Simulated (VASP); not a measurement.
# TiRe (Pm-3m) in VASP: single point with PBEsol

Aim: the single point of TiRe with PBEsol.

All numbers are computed with VASP 6.6.1; they aren't measurements. Logs are shortened: lines on timing, memory, paths and dates and some standing lists are left out, and cuts for length are marked.

**1. The cell of the first run**

Symmetry: Pm-3m, No. 221, cubic system. The conventional cell has a = 3.082 Å, b = 3.082 Å, c = 3.082 Å, α = 90.00°, β = 90.00°, γ = 90.00°. Within 3.5 Å of Ti (site symmetry m-3m) lie 8 Re at 2.67 Å and 6 Ti at 3.08 Å. Re (site symmetry m-3m) has 8 Ti at 2.67 Å and 6 Re at 3.08 Å within 3.5 Å.

**2. Single point, PBEsol (14.64 Å³/atom)**

INCAR reads:

```
PREC = Accurate ; ENCUT = 520
EDIFF = 1E-7 ; ISMEAR = 0
SIGMA = 0.05 ; LREAL = False
LASPH = True ; NELM = 60
ALGO = Normal ; ISIF = 2
LWAVE = False ; LCHARG = False
GGA = PS ; NBANDS = 16
```

KPOINTS reads:

```
Automatic mesh
0
Gamma
  12 12 12
```

POSCAR reads:

```
TiRe
1.0
    3.0818222032      0.0000000000      0.0000000000
    0.0000000000      3.0818222032      0.0000000000
    0.0000000000      0.0000000000      3.0818222032
Ti Re
1 1
Direct
    0.5000000000      0.5000000000      0.5000000000
    0.0000000000      0.0000000000      0.0000000000
```

Potentials or basis: VASP PAW PBE potentials, release 64 (Ti_sv, Re).

Command:

```
> cat potpaw_PBE.64/Ti_sv/POTCAR potpaw_PBE.64/Re/POTCAR > POTCAR
> mpirun -np 1 vasp_std > vasp.out
```

OUTCAR:

```text
PREC = Accurate
   ENCUT = 520
   EDIFF = 1E-7
   ISMEAR = 0
   LREAL = False
   LASPH = True
   NELM = 60
   ISIF = 2
   GGA = PS

 ion  position               nearest neighbor table
   1  0.500  0.500  0.500-   2 2.67   2 2.67   2 2.67   2 2.67   2 2.67   2 2.67   2 2.67   2 2.67

   2  0.000  0.000  0.000-   1 2.67   1 2.67   1 2.67   1 2.67   1 2.67   1 2.67   1 2.67   1 2.67

  LATTYP: Found a simple cubic cell.
 ALAT       =     3.0818222032

  Lattice vectors:

 A1 = (   3.0818222032,   0.0000000000,   0.0000000000)
 A2 = (   0.0000000000,   3.0818222032,   0.0000000000)
 A3 = (   0.0000000000,   0.0000000000,   3.0818222032)

Analysis of symmetry for initial positions (statically):
=====================================================================
 Subroutine PRICEL returns:
 Original cell was already a primitive cell.

 Routine SETGRP: Setting up the symmetry group for a
 simple cubic supercell.

 Subroutine GETGRP returns: Found 48 space group operations
 (whereof 48 operations were pure point group operations)
 out of a pool of 48 trial point group operations.

The static configuration has the point symmetry O_h .

Analysis of symmetry for dynamics (positions and initial velocities):
=====================================================================
 Subroutine PRICEL returns:
 Original cell was already a primitive cell.

 Routine SETGRP: Setting up the symmetry group for a
 simple cubic supercell.

 Subroutine GETGRP returns: Found 48 space group operations
 (whereof 48 operations were pure point group operations)
 out of a pool of 48 trial point group operations.

The dynamic configuration has the point symmetry O_h .

 Subroutine INISYM returns: Found 48 space group operations
 (whereof 48 operations are pure point group operations),
 and found     1 'primitive' translations

----------------------------------------------------------------------------------------

                                     Primitive cell

  volume of cell :      29.2700

  direct lattice vectors                    reciprocal lattice vectors
     3.081822203  0.000000000  0.000000000     0.324483352  0.000000000  0.000000000
     0.000000000  3.081822203  0.000000000     0.000000000  0.324483352  0.000000000
     0.000000000  0.000000000  3.081822203     0.000000000  0.000000000  0.324483352

  length of vectors
     3.081822203  3.081822203  3.081822203     0.324483352  0.324483352  0.324483352

  position of ions in fractional coordinates (direct lattice)
     0.500000000  0.500000000  0.500000000
     0.000000000  0.000000000  0.000000000

  ion indices of the primitive-cell ions
   primitive index   ion index
                 1           1
                 2           2

----------------------------------------------------------------------------------------

 KPOINTS: Automatic mesh

Automatic generation of k-mesh.
 Grid dimensions read from file:
 generate k-points for:   12   12   12

 Generating k-lattice:

  Cartesian coordinates                     Fractional coordinates (reciprocal lattice)
     0.027040279  0.000000000  0.000000000     0.083333333  0.000000000  0.000000000
     0.000000000  0.027040279  0.000000000     0.000000000  0.083333333  0.000000000
     0.000000000  0.000000000  0.027040279     0.000000000  0.000000000  0.083333333

  Length of vectors
     0.027040279  0.027040279  0.027040279

  Shift w.r.t. Gamma in fractional coordinates (k-lattice)
     0.000000000  0.000000000  0.000000000

 Subroutine IBZKPT returns following result:
 ===========================================

 Found     84 irreducible k-points:

 Following reciprocal coordinates:
            Coordinates               Weight
  0.000000  0.000000  0.000000      1.000000
  0.083333  0.000000  0.000000      6.000000
  0.166667  0.000000  0.000000      6.000000
  0.250000  0.000000  0.000000      6.000000
  0.333333  0.000000  0.000000      6.000000
  0.416667  0.000000  0.000000      6.000000
[... 16 lines left out ...]
  0.333333  0.333333  0.000000     12.000000
  0.416667  0.333333  0.000000     24.000000
 [... further k-points ...]
   k-points           NKPTS =     84   k-points in BZ     NKDIM =     84   number of bands    NBANDS=     16
   number of dos      NEDOS =    301   number of ions     NIONS =      2
   total plane-waves  NPLWV =  13824
   dimension x,y,z NGX =    24 NGY =   24 NGZ =   24
   dimension x,y,z NGXF=    48 NGYF=   48 NGZF=   48
   ions per type =               1   1
   NGX,Y,Z   is equivalent  to a cutoff of  12.95, 12.95, 12.95 a.u.
   NGXF,Y,Z  is equivalent  to a cutoff of  25.89, 25.89, 25.89 a.u.
 SYSTEM =  unknown system
   PREC   = accura    normal or accurate (medium, high low for compatibility)
   ISTART =      0    job   : 0-new  1-cont  2-samecut
   ICHARG =      2    charge: 1-file 2-atom 10-const
   ISPIN  =      1    spin polarized calculation?
   LNONCOLLINEAR =      F non collinear calculations
   LSORBIT =      F    spin-orbit coupling
   LASPH  =      T    aspherical Exc in radial PAW
   ENCUT  =  520.0 eV  38.22 Ry    6.18 a.u.   5.73  5.73  5.73*2*pi/ulx,y,z
   NELM   =     60;   NELMIN=  2; NELMDL= -5     # of ELM steps
   EDIFF  = 0.1E-06   stopping-criterion for ELM
   LREAL  =      F    real-space projection
   EDIFFG = 0.1E-05   stopping-criterion for IOM
   NSW    =      0    number of steps for IOM
   IBRION =     -1    ionic relax: 0-MD 1-quasi-New 2-CG
   NFREE  =      0    steps in history (QN), initial steepest desc. (CG)
   ISIF   =      2    stress and relaxation
   ISYM   =      2    0-nonsym 1-usesym 2-fastsym
   POTIM  = 0.5000    time-step for ionic-motion
   TEBEG  =    0.0;   TEEND  =   0.0 temperature during run
   PSTRESS=    0.0 pullay stress
   NELECT =      19.0000    total number of electrons
   NUPDOWN=      -1.0000    fix difference up-down
   EMIN   =  10.00;   EMAX   =-10.00  energy-range for DOS
   EFERMI =   0.00;   METHOD = LEGACY
   ISMEAR =     0;   SIGMA  =   0.05  broadening in eV -4-tet -1-fermi 0-gaus
   EFERMI_NEDOS =   21; number of points for ismear=-14 and -15
   IALGO  =     38    algorithm
   IMIX   =      4    mixing-type and parameters
     AMIX     =   0.40;   BMIX     =  1.00
     AMIX_MAG =   1.60;   BMIX_MAG =  1.00
  volume/ion in A,a.u.               =      14.64        98.76
  Fermi-wavevector in a.u.,A,eV,Ry     =   1.417485  2.678658 27.337690  2.009264
  Thomas-Fermi vector in A             =   2.538710
   LORBIT       =      0    0 simple, 1 ext, 2 COOP (PROOUT), +10 PAW based schemes
   GGA     = PS    functional components
   LHFCALC =     F    Hartree Fock is set to
   AEXX    =    0.0000 exact exchange contribution
   IVDW    =     0    specifies the selected vdW correction
   LEPSILON=     F    determine dielectric tensor
   LRPA    =     F    only Hartree local field effects (RPA)
 non-spin polarized calculation
 Gauss-broadening in eV      SIGMA  =   0.05
  energy-cutoff  :      520.00
  volume of cell :       29.27
 maximum number of plane-waves:       840
 NGX is ok and might be reduce to    24
   NGX = 11   NGY = 11   NGZ = 11

 number of electron      19.0000006 magnetization

 Free energy of the ion-electron system (eV)
  ---------------------------------------------------
  ext. energy  EPLUGINS =         0.00000000
  ---------------------------------------------------
  free energy    TOTEN  =       -22.52911676 eV

  energy without entropy =      -22.52852172  energy(sigma->0) =      -22.52881924

 E-fermi :   8.3762     XC(G=0): -13.1897

 val. band max:        8.3498127865   @ k =   0.0833   0.0000   0.0000
 cond. band min:       8.3771796097   @ k =   0.0000   0.0000   0.0000
 fundamental gap:      0.0273668231
 Fermi energy:         8.3761793785

 k-point     1 :       0.0000    0.0000    0.0000
  band No.  band energies     occupation
      1     -47.3475      2.00000
      2     -23.6168      2.00000
      3     -23.6168      2.00000
      4     -23.6168      2.00000
      5       0.6130      2.00000
      6       4.0255      2.00000
[... 8 lines left out ...]
     15      13.3949      0.00000
     16      18.2052      0.00000

 k-point     2 :       0.0833    0.0000    0.0000
  band No.  band energies     occupation
      1     -47.3457      2.00000
      2     -23.6345      2.00000
      3     -23.6166      2.00000
      4     -23.6166      2.00000
      5       0.7692      2.00000
      6       4.1034      2.00000
[... 8 lines left out ...]
     15      13.2910      0.00000
     16      17.6893      0.00000

 k-point     3 :       0.1667    0.0000    0.0000
  band No.  band energies     occupation
      1     -47.3405      2.00000
      2     -23.6826      2.00000
      3     -23.6161      2.00000
      4     -23.6161      2.00000
      5       1.2189      2.00000
      6       4.3333      2.00000
[... 8 lines left out ...]
     15      12.9945      0.00000
     16      16.4780      0.00000

 k-point     4 :       0.2500    0.0000    0.0000
  band No.  band energies     occupation
      1     -47.3335      2.00000
      2     -23.7477      2.00000
      3     -23.6154      2.00000
      4     -23.6154      2.00000
      5       1.9035      2.00000
      6       4.7006      2.00000
[... 8 lines left out ...]
     15      12.5479      0.00000
     16      15.0846      0.00000
[... 324 lines left out ...]
 k-point    22 :       0.5000    0.2500    0.0000
  band No.  band energies     occupation
      1     -47.3112      2.00000
      2     -23.8440      2.00000
      3     -23.7138      2.00000
      4     -23.6001      2.00000
      5       3.9866      2.00000
      6       4.7871      2.00000
[... 8 lines left out ...]
     15      12.7856      0.00000
     16      12.9371      0.00000

 k-point    23 :       0.3333    0.3333    0.0000
  band No.  band energies     occupation
      1     -47.3120      2.00000
      2     -23.7860      2.00000
      3     -23.7647      2.00000
      4     -23.5986      2.00000
      5       3.6186      2.00000
      6       4.7442      2.00000
[... 8 lines left out ...]
     15      13.8566      0.00000
     16      14.7880      0.00000

 k-point    24 :       0.4167    0.3333    0.0000
  band No.  band energies     occupation
      1     -47.3085      2.00000
      2     -23.8148      2.00000
      3     -23.7657      2.00000
      4     -23.5946      2.00000
      5       3.7950      2.00000
      6       4.4739      2.00000
[... 8 lines left out ...]
     15      13.7078      0.00000
     16      13.7761      0.00000

 [... further k-points ...]
[... 5 lines left out ...]
  --------------------------------------------------------------------------------------
  -------------------------------------------------------------------------------------
  Total       -0.0177716     -0.0177716     -0.0177716      0.0000000      0.0000000      0.0000000
  in kB       -0.9727779     -0.9727779     -0.9727779      0.0000000      0.0000000      0.0000000
  external PRESSURE =      -0.9727779 kB  Pullay stress =       0.0000000 kB

 VOLUME and BASIS-vectors are now :
 -----------------------------------------------------------------------------
  energy-cutoff  :      520.00
  volume of cell :       29.27
      direct lattice vectors                 reciprocal lattice vectors
     3.081822203  0.000000000  0.000000000     0.324483352  0.000000000  0.000000000
     0.000000000  3.081822203  0.000000000     0.000000000  0.324483352  0.000000000
     0.000000000  0.000000000  3.081822203     0.000000000  0.000000000  0.324483352

 POSITION                                       TOTAL-FORCE (eV/Angst)
 -----------------------------------------------------------------------------------
      1.54091      1.54091      1.54091         0.000000      0.000000      0.000000
      0.00000      0.00000      0.00000         0.000000      0.000000      0.000000
 -----------------------------------------------------------------------------------
    total drift:                                0.000000      0.000000     -0.000000

  FREE ENERGIE OF THE ION-ELECTRON SYSTEM (eV)
  ---------------------------------------------------
  free  energy   TOTEN  =       -22.5291167622 eV

  energy  without entropy=      -22.5285217179  energy(sigma->0) =      -22.52881924
```

Wall time 41 s (1 thread of Intel Xeon Platinum 8259CL at 2.50GHz (Skylake/Cascade Lake), shared host); peak memory 0.17 GiB.

Results:

```
Free energy            : -22.5291 eV
Pressure               : -0.1 GPa
Band gap on the k mesh : zero (an odd number of electrons rules out a gap without spin polarisation)
```

Caveat: the PAW data sets were made with another functional, which shifts forces and pressure a little; spin-orbit coupling is left out, which moves the levels of the heavy elements.
